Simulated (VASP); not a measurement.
## Band-edge properties of Sb2Au

Aim: the gap of Sb2Au, the masses at its band edges and their response to strain. The start is a cell from a database of measured crystal structures.

Method: PBE; plane waves and PAW (Sb, Au), in the first sound run; inputs show where later runs differ, in VASP 6.6.1.

Most raw output is cut from this account.

### Step 1. The structure

Symmetry: Fm-3m, No. 225, cubic system. The conventional cell has a = 6.656 Å, b = 6.656 Å, c = 6.656 Å, α = 90.00°, β = 90.00°, γ = 90.00°. Sb has 4 Au at 2.88 Å nearest. Nearest to Au lie 8 Sb at 2.88 Å. Farther neighbours are not listed.

### Step 2. Relaxation of the atoms

The cell is kept as given; the atoms are relaxed first, so that no residual force shifts the band edges.

INCAR reads:

```
SYSTEM = Sb2Au
PREC = Accurate
ENCUT = 400
EDIFF = 1E-06
NELM = 100
ISMEAR = 0
SIGMA = 0.02
LREAL = .FALSE.
ALGO = Normal
GGA = PE
NBANDS = 16
LASPH = .TRUE.
LORBIT = 11
LWAVE = .FALSE.
LCHARG = .FALSE.
KPAR = 4
IBRION = 2
NSW = 40
ISIF = 2
EDIFFG = -0.005
```

POSCAR reads:

```
Sb2Au
1.0
    0.0000000000      3.3280000000      3.3280000000
    3.3280000000      0.0000000000      3.3280000000
    3.3280000000      3.3280000000      0.0000000000
Sb Au
2 1
Direct
    0.2500000000      0.2500000000      0.2500000000
    0.7500000000      0.7500000000      0.7500000000
    0.0000000000      0.0000000000      0.0000000000
```

KPOINTS reads:

```
Automatic mesh
0
Gamma
8 8 8
0 0 0
```

PAW data sets: Sb and Au (PBE family, release 64).

Started as:

```console
mpirun -np 4 vasp_std
```

It took 4.2 s on 4 MPI ranks of Intel Xeon 6975P-C (Granite Rapids), shared host; peak memory 0.7 GiB.

This run has no spin polarisation. Its electron count is odd, so without a moment it is a metal by construction. The run keeps the 48 symmetry operations of its start, so it cannot find a distortion of lower symmetry.

The forces vanish from the start, and no atom moves.

Numbers from this step:

```
SCF cycles              : 12
electrons               : 21
bands                   : 16
irreducible k-points    : 29
symmetry operations     : 48
free energy (TOTEN)     : -11.15 eV
energy at zero smearing : -11.15 eV
Fermi energy            : 8.887 eV
pressure                : 8.925 GPa
metallic                : yes
```

### Step 3. Bands on a dense mesh

A dense even mesh and a path are solved together, since either alone can miss a band edge.

Changes to INCAR since step 2:

```diff
@@ -10,3 +10,3 @@
 GGA = PE
-NBANDS = 16
+NBANDS = 23
 LASPH = .TRUE.
@@ -16,5 +16,2 @@
 KPAR = 4
-IBRION = 2
-NSW = 40
 ISIF = 2
-EDIFFG = -0.005
```

POSCAR is that of step 2.

KPOINTS reads:

```
Automatic mesh
0
Gamma
10 10 10
0 0 0
```

KPOINTS_OPT reads:

```
Line mode
24
Line-mode
Reciprocal
  0.00000000   0.00000000   0.00000000 GAMMA
  0.50000000   0.00000000   0.50000000 X

  0.50000000   0.00000000   0.50000000 X
  0.50000000   0.25000000   0.75000000 W

  0.50000000   0.25000000   0.75000000 W
  0.37500000   0.37500000   0.75000000 K

  0.37500000   0.37500000   0.75000000 K
  0.00000000   0.00000000   0.00000000 GAMMA

  0.00000000   0.00000000   0.00000000 GAMMA
  0.50000000   0.50000000   0.50000000 L

  0.50000000   0.50000000   0.50000000 L
  0.62500000   0.25000000   0.62500000 U

  0.62500000   0.25000000   0.62500000 U
  0.50000000   0.25000000   0.75000000 W

  0.50000000   0.25000000   0.75000000 W
  0.50000000   0.50000000   0.50000000 L

  0.50000000   0.50000000   0.50000000 L
  0.37500000   0.37500000   0.75000000 K

  0.62500000   0.25000000   0.62500000 U
  0.50000000   0.00000000   0.50000000 X
```

Started as:

```console
mpirun -np 4 vasp_std
```

It took 26 s on 4 MPI ranks; peak memory 0.92 GiB; 91 s of CPU time.

This step gave:

```yaml
scf_cycles: 13
bands: 23
irreducible_k_points: 47
free_energy_toten: -11.14 eV
energy_at_zero_smearing: -11.14 eV
fermi_energy: 8.846 eV
pressure: 8.899 GPa
```

The electronic bands at the labelled points (eV, zero at the Fermi level; # counts the bands kept):

| point | #6 | #7 | #8 | #9 | #10 | #11 | #12 | #13 |
| --- | --- | --- | --- | --- | --- | --- | --- | --- |
| Γ | -5.39 | -0.30 | -0.30 | -0.30 | 0.54 | 0.54 | 0.54 | 1.58 |
| 0.48 of the way | -4.48 | -3.59 | -2.79 | -2.79 | 0.97 | 1.02 | 2.09 | 2.09 |
| X | -5.22 | -4.66 | -4.66 | -3.69 | 0.38 | 3.70 | 3.70 | 3.97 |
| 0.48 of the way | -5.26 | -5.06 | -4.27 | -2.72 | 0.95 | 1.95 | 3.43 | 4.26 |
| W | -5.45 | -5.25 | -4.07 | -0.64 | -0.64 | 2.09 | 3.26 | 3.73 |
| 0.48 of the way | -5.45 | -5.09 | -4.01 | -1.75 | 0.52 | 1.83 | 3.02 | 4.09 |
| K | -5.46 | -4.88 | -3.89 | -2.46 | 1.63 | 1.65 | 2.20 | 3.85 |
| 0.48 of the way | -4.66 | -4.50 | -1.60 | -1.56 | -0.97 | 0.25 | 2.27 | 2.31 |
| Γ | -5.39 | -0.30 | -0.30 | -0.30 | 0.54 | 0.54 | 0.54 | 1.58 |
| 0.52 of the way | -4.89 | -3.11 | -1.56 | -1.56 | -0.44 | 0.42 | 0.42 | 2.68 |
| L | -5.36 | -2.40 | -2.40 | -2.36 | -1.50 | 0.20 | 0.20 | 4.77 |
| 0.48 of the way | -5.38 | -4.33 | -2.99 | -1.89 | -0.26 | 0.95 | 1.71 | 3.33 |
| U | -5.46 | -4.88 | -3.89 | -2.46 | 1.63 | 1.65 | 2.20 | 3.85 |
| 0.48 of the way | -5.46 | -5.07 | -4.00 | -1.85 | 0.63 | 1.80 | 2.96 | 4.05 |
| W | -5.45 | -5.25 | -4.07 | -0.64 | -0.64 | 2.09 | 3.26 | 3.73 |
| 0.52 of the way | -5.41 | -4.54 | -3.29 | -1.26 | -0.80 | 1.75 | 1.76 | 3.19 |
| L | -5.36 | -2.40 | -2.40 | -2.36 | -1.50 | 0.20 | 0.20 | 4.77 |
| 0.48 of the way | -5.38 | -4.33 | -2.99 | -1.89 | -0.26 | 0.95 | 1.71 | 3.33 |
| K | -5.46 | -4.88 | -3.89 | -2.46 | 1.63 | 1.65 | 2.20 | 3.85 |
| jump to U | -5.46 | -4.88 | -3.89 | -2.46 | 1.63 | 1.65 | 2.20 | 3.85 |
| 0.52 of the way | -5.38 | -4.76 | -4.43 | -3.20 | 0.68 | 2.98 | 3.18 | 4.01 |
| X | -5.22 | -4.66 | -4.66 | -3.69 | 0.38 | 3.70 | 3.70 | 3.97 |

Of the projections kept (Sb, Au), the largest for each band there; the rest of the weight can lie on other orbitals:

| point | #6 | #7 | #8 | #9 | #10 | #11 | #12 | #13 |
| --- | --- | --- | --- | --- | --- | --- | --- | --- |
| Γ | Au 0.99 | Au 0.51 | Au 0.51 | Au 0.51 | Sb 0.69 | Sb 0.69 | Sb 0.69 | Au 0.75 |
| X | Au 0.98 | Sb 0.79 | Sb 0.79 | Au 0.81 | Au 0.74 | Sb 0.87 | Sb 0.87 | Sb 1.00 |
| W | Au 0.89 | Au 0.99 | Au 0.78 | Sb 0.66 | Sb 0.66 | Au 0.57 | Sb 1.00 | Au 0.56 |
| K | Au 0.95 | Au 0.93 | Sb 0.53 | Au 0.60 | Sb 0.84 | Au 0.59 | Sb 0.81 | Sb 0.92 |
| Γ | Au 0.99 | Au 0.51 | Au 0.51 | Au 0.51 | Sb 0.69 | Sb 0.69 | Sb 0.69 | Au 0.75 |
| L | Au 1.00 | Sb 0.76 | Sb 0.76 | Au 0.60 | Sb 0.96 | Sb 0.55 | Sb 0.55 | Sb 0.62 |

At 8.9 GPa the cell is away from the equilibrium volume of this level: left free, it would expand.

### Step 4. Bands with spin-orbit coupling

This step: PBE, spin-orbit coupling; plane waves and PAW (Sb, Au) (VASP 6.6.1).

Spin-orbit coupling can split and shift the band edges, more so for heavy elements, so the bands are solved again with spinors.

Changes to INCAR since step 3:

```diff
@@ -10,4 +10,9 @@
 GGA = PE
-NBANDS = 23
+LNONCOLLINEAR = .TRUE.
+MAGMOM = 0 0 0 0 0 0 0 0 0
+NBANDS = 32
+GGA_COMPAT = .FALSE.
 LASPH = .TRUE.
+LSORBIT = .TRUE.
+LMAXMIX = 4
 LORBIT = 11
```

POSCAR is that of step 3.

KPOINTS reads:

```
Automatic mesh
0
Gamma
8 8 8
0 0 0
```

Changes to KPOINTS_OPT since step 3:

```diff
@@ -1,3 +1,3 @@
 Line mode
-24
+16
 Line-mode
```

Started as:

```console
mpirun -np 4 vasp_ncl
```

The job ended after 88 s (4 MPI ranks; peak memory 1.4 GiB).

Numbers from this step:

```yaml
bands: 32
irreducible_k_points: 29
free_energy_toten: -11.57 eV
fermi_energy: 8.902 eV
pressure: 8.690 GPa
```

The spin moment in the PAW sphere vanishes on all atoms.

On-site spin-orbit energy by atom:

| atom | on-site spin-orbit energy (eV) |
| --- | --- |
| Sb1 | -0.125 |
| Sb2 | -0.125 |
| Au3 | -0.603 |

Electronic bands along the path, in eV, zero at the Fermi level; # counts the bands kept:

| point | #17 | #18 | #19 | #20 | #21 | #22 | #23 | #24 |
| --- | --- | --- | --- | --- | --- | --- | --- | --- |
| Γ | -0.30 | -0.30 | -0.30 | -0.30 | 0.88 | 0.88 | 0.88 | 0.88 |
| 0.53 of the way | -3.02 | -3.02 | 0.79 | 0.79 | 1.31 | 1.31 | 1.90 | 1.90 |
| X | -3.55 | -3.55 | 0.34 | 0.34 | 3.25 | 3.25 | 3.91 | 3.91 |
| 0.47 of the way | -2.75 | -2.75 | 0.87 | 0.87 | 1.89 | 1.89 | 3.41 | 3.41 |
| W | -0.72 | -0.72 | -0.70 | -0.70 | 2.01 | 2.01 | 3.24 | 3.24 |
| 0.47 of the way | -1.77 | -1.77 | 0.40 | 0.40 | 1.76 | 1.76 | 2.99 | 2.99 |
| K | -2.46 | -2.46 | 1.40 | 1.40 | 1.64 | 1.64 | 2.23 | 2.23 |
| 0.47 of the way | -1.51 | -1.51 | -1.04 | -1.04 | 0.26 | 0.26 | 2.18 | 2.18 |
| Γ | -0.30 | -0.30 | -0.30 | -0.30 | 0.88 | 0.88 | 0.88 | 0.88 |
| 0.47 of the way | -1.23 | -1.23 | -0.34 | -0.34 | 0.35 | 0.35 | 0.52 | 0.52 |
| L | -2.16 | -2.16 | -1.56 | -1.56 | 0.11 | 0.11 | 0.21 | 0.21 |
| 0.47 of the way | -1.90 | -1.90 | -0.39 | -0.39 | 0.89 | 0.89 | 1.59 | 1.59 |
| U | -2.46 | -2.46 | 1.40 | 1.40 | 1.64 | 1.64 | 2.23 | 2.23 |
| 0.47 of the way | -1.91 | -1.91 | 0.56 | 0.56 | 1.72 | 1.72 | 2.91 | 2.91 |
| W | -0.72 | -0.72 | -0.70 | -0.70 | 2.01 | 2.01 | 3.24 | 3.24 |
| 0.47 of the way | -1.24 | -1.24 | -0.80 | -0.80 | 1.87 | 1.87 | 2.05 | 2.05 |
| L | -2.16 | -2.16 | -1.56 | -1.56 | 0.11 | 0.11 | 0.21 | 0.21 |
| 0.53 of the way | -1.97 | -1.97 | -0.14 | -0.14 | 1.06 | 1.06 | 1.90 | 1.90 |
| K | -2.46 | -2.46 | 1.40 | 1.40 | 1.64 | 1.64 | 2.23 | 2.23 |
| jump to U | -2.46 | -2.46 | 1.40 | 1.40 | 1.64 | 1.64 | 2.23 | 2.23 |
| 0.53 of the way | -3.16 | -3.16 | 0.62 | 0.62 | 2.70 | 2.70 | 3.36 | 3.36 |
| X | -3.55 | -3.55 | 0.34 | 0.34 | 3.25 | 3.25 | 3.91 | 3.91 |

Of the projections kept (Sb, Au), the largest for each band there; the rest of the weight can lie on other orbitals:

| point | #17 | #18 | #19 | #20 | #21 | #22 | #23 | #24 |
| --- | --- | --- | --- | --- | --- | --- | --- | --- |
| Γ | Sb 0.51 | Sb 0.51 | Sb 0.51 | Sb 0.51 | Sb 0.72 | Sb 0.72 | Sb 0.72 | Sb 0.72 |
| X | Au 0.83 | Au 0.83 | Au 0.74 | Au 0.74 | Sb 0.87 | Sb 0.87 | Sb 1.00 | Sb 1.00 |
| W | Sb 0.68 | Sb 0.68 | Sb 0.62 | Sb 0.62 | Au 0.56 | Au 0.56 | Sb 0.99 | Sb 0.99 |
| K | Au 0.62 | Au 0.62 | Sb 0.74 | Sb 0.74 | Sb 0.54 | Sb 0.54 | Sb 0.81 | Sb 0.81 |
| Γ | Sb 0.51 | Sb 0.51 | Sb 0.51 | Sb 0.51 | Sb 0.72 | Sb 0.72 | Sb 0.72 | Sb 0.72 |
| L | Sb 0.78 | Sb 0.78 | Sb 0.95 | Sb 0.95 | Sb 0.60 | Sb 0.60 | Sb 0.50 | Sb 0.50 |

### Step 5. Orbitals for bands with HSE06

This step: PBE; plane waves and PAW (Sb, Au) (VASP 6.6.1).

The hybrid starts from PBE orbitals, which saves many expensive cycles.

INCAR reads:

```
SYSTEM = Sb2Au
PREC = Accurate
ENCUT = 400
EDIFF = 1E-05
NELM = 100
ISMEAR = 0
SIGMA = 0.02
LREAL = .FALSE.
ALGO = Normal
GGA = PE
NBANDS = 16
LASPH = .TRUE.
LORBIT = 11
LWAVE = .TRUE.
LCHARG = .FALSE.
KPAR = 4
```

POSCAR is that of step 4.

KPOINTS reads:

```
Automatic mesh
0
Gamma
4 4 4
0 0 0
```

Started as:

```console
mpirun -np 4 vasp_std
```

Run time: 2.8 s. Hardware: 4 MPI ranks; peak memory 0.65 GiB.

The k-mesh is coarse for a metal.

Numbers from this step:

| Property | Result |
| --- | --- |
| SCF cycles | 11 |
| bands | 16 |
| irreducible k-points | 8 |
| free energy (TOTEN) | -11.21 eV |
| energy at zero smearing | -11.20 eV |
| Fermi energy | 9.035 eV |
| pressure | 9.043 GPa |

The run ends at a pressure of 9.04 GPa.

### Step 6. Bands with HSE06

This step: HSE06; plane waves and PAW (Sb, Au) (VASP 6.6.1).

A quarter of screened exact exchange corrects much of the semilocal gap error; its cost forces a coarser mesh.

INCAR reads:

```
SYSTEM = Sb2Au
PREC = Accurate
ENCUT = 400
EDIFF = 1E-06
NELM = 100
ISMEAR = 0
SIGMA = 0.02
LREAL = .FALSE.
ALGO = Normal
LHFCALC = .TRUE.
AEXX = 0.25
GGA = PE
HFSCREEN = 0.2
LASPH = .TRUE.
NBANDS = 16
PRECFOCK = Fast
LORBIT = 11
LWAVE = .FALSE.
LCHARG = .FALSE.
KPAR = 4
ISIF = 2
```

POSCAR is that of step 5.

KPOINTS is that of step 5.

Changes to KPOINTS_OPT since step 4:

```diff
@@ -1,3 +1,3 @@
 Line mode
-16
+8
 Line-mode
```

The run starts from files that an earlier step left in the folder.

Started as:

```console
mpirun -np 4 vasp_std
```

Run time: 6.6 min. Hardware: 4 MPI ranks; peak memory 1.1 GiB; 25 min of CPU time.

The k-mesh is coarse for exact exchange; levels may shift by about 0.1 eV on a finer one. The PAW data sets were made with PBE, which is usual practice but a small mismatch for other functionals.

Numbers from this step:

```
SCF cycles              : 12
free energy (TOTEN)     : -13.18 eV
energy at zero smearing : -13.18 eV
Fermi energy            : 8.882 eV
pressure                : 5.990 GPa
```

The electronic bands at the labelled points (eV, zero at the Fermi level; # counts the bands kept):

| point | #6 | #7 | #8 | #9 | #10 | #11 | #12 | #13 |
| --- | --- | --- | --- | --- | --- | --- | --- | --- |
| Γ | -6.68 | -0.64 | -0.64 | -0.64 | 0.44 | 0.44 | 0.44 | 2.10 |
| 0.57 of the way | -5.18 | -5.01 | -3.98 | -3.98 | 0.88 | 1.63 | 2.62 | 2.62 |
| X | -6.36 | -5.47 | -5.47 | -4.66 | 0.45 | 4.00 | 4.00 | 4.33 |
| 0.43 of the way | -6.49 | -6.04 | -5.22 | -3.58 | 0.97 | 2.30 | 3.76 | 4.58 |
| W | -6.64 | -6.50 | -5.02 | -0.94 | -0.94 | 2.43 | 3.56 | 3.92 |
| 0.43 of the way | -6.66 | -6.30 | -4.94 | -2.11 | 0.25 | 2.14 | 3.33 | 4.47 |
| K | -6.69 | -6.03 | -4.66 | -3.10 | 1.67 | 1.88 | 2.29 | 4.17 |
| 0.43 of the way | -5.79 | -5.62 | -2.34 | -1.72 | -1.46 | 0.21 | 2.68 | 2.71 |
| Γ | -6.68 | -0.64 | -0.64 | -0.64 | 0.44 | 0.44 | 0.44 | 2.10 |
| 0.43 of the way | -6.02 | -3.30 | -1.70 | -1.70 | -0.30 | 0.37 | 0.37 | 2.75 |
| L | -6.64 | -2.91 | -2.91 | -2.80 | -1.81 | 0.01 | 0.01 | 5.36 |
| 0.43 of the way | -6.64 | -5.04 | -3.50 | -2.29 | -0.66 | 0.74 | 1.50 | 3.92 |
| U | -6.69 | -6.03 | -4.66 | -3.10 | 1.67 | 1.88 | 2.29 | 4.17 |
| 0.43 of the way | -6.70 | -6.20 | -4.87 | -2.47 | 0.66 | 2.03 | 3.11 | 4.33 |
| W | -6.64 | -6.50 | -5.02 | -0.94 | -0.94 | 2.43 | 3.56 | 3.92 |
| 0.43 of the way | -6.67 | -5.82 | -4.30 | -1.44 | -1.03 | 2.29 | 2.44 | 3.32 |
| L | -6.64 | -2.91 | -2.91 | -2.80 | -1.81 | 0.01 | 0.01 | 5.36 |
| 0.43 of the way | -6.64 | -5.04 | -3.50 | -2.29 | -0.66 | 0.74 | 1.50 | 3.92 |
| K | -6.69 | -6.03 | -4.66 | -3.10 | 1.67 | 1.88 | 2.29 | 4.17 |
| jump to U | -6.69 | -6.03 | -4.66 | -3.10 | 1.67 | 1.88 | 2.29 | 4.17 |
| 0.57 of the way | -6.61 | -5.77 | -5.29 | -4.09 | 0.72 | 3.32 | 3.51 | 4.37 |
| X | -6.36 | -5.47 | -5.47 | -4.66 | 0.45 | 4.00 | 4.00 | 4.33 |

Of the projections kept (Sb, Au), the largest for each band there; the rest of the weight can lie on other orbitals:

| point | #6 | #7 | #8 | #9 | #10 | #11 | #12 | #13 |
| --- | --- | --- | --- | --- | --- | --- | --- | --- |
| Γ | Au 0.99 | Sb 0.53 | Sb 0.53 | Sb 0.53 | Sb 0.70 | Sb 0.70 | Sb 0.70 | Au 0.75 |
| X | Au 0.96 | Sb 0.81 | Sb 0.81 | Au 0.78 | Au 0.73 | Sb 0.88 | Sb 0.88 | Sb 1.00 |
| W | Au 0.89 | Au 0.99 | Au 0.71 | Sb 0.70 | Sb 0.70 | Au 0.57 | Sb 1.00 | Au 0.54 |
| K | Au 0.94 | Au 0.90 | Sb 0.63 | Au 0.54 | Sb 0.85 | Au 0.58 | Sb 0.83 | Sb 0.93 |
| Γ | Au 0.99 | Sb 0.53 | Sb 0.53 | Sb 0.53 | Sb 0.70 | Sb 0.70 | Sb 0.70 | Au 0.75 |
| L | Au 1.00 | Sb 0.78 | Sb 0.78 | Au 0.55 | Sb 0.96 | Sb 0.60 | Sb 0.60 | Sb 0.61 |

### Step 7. Results

- gap, PBE: none
- gap with spin-orbit coupling: none
- gap, HSE06 without spin-orbit coupling: none

In words: At this level the bands overlap or touch. Masses were not obtained, since there is no gap at this level. The strain response was not obtained, since there is no gap at this level.

[Lines on the potential files, build, host, timing and source positions are cut from VASP's logs without a mark.]

[Logs are printed without paths, hosts, clocks, repeated set-up lines and the standing remarks that a program may print on its own settings, such as how far it seeks lower states.]

[Hosts, paths, dates, database ids (printed as entryN), source tags and the programs' standing remarks are cut or masked in the printed files.]

[In band tables of VASP the shares of atoms and orbitals are scaled to a sum of 1 inside the atoms' spheres.]
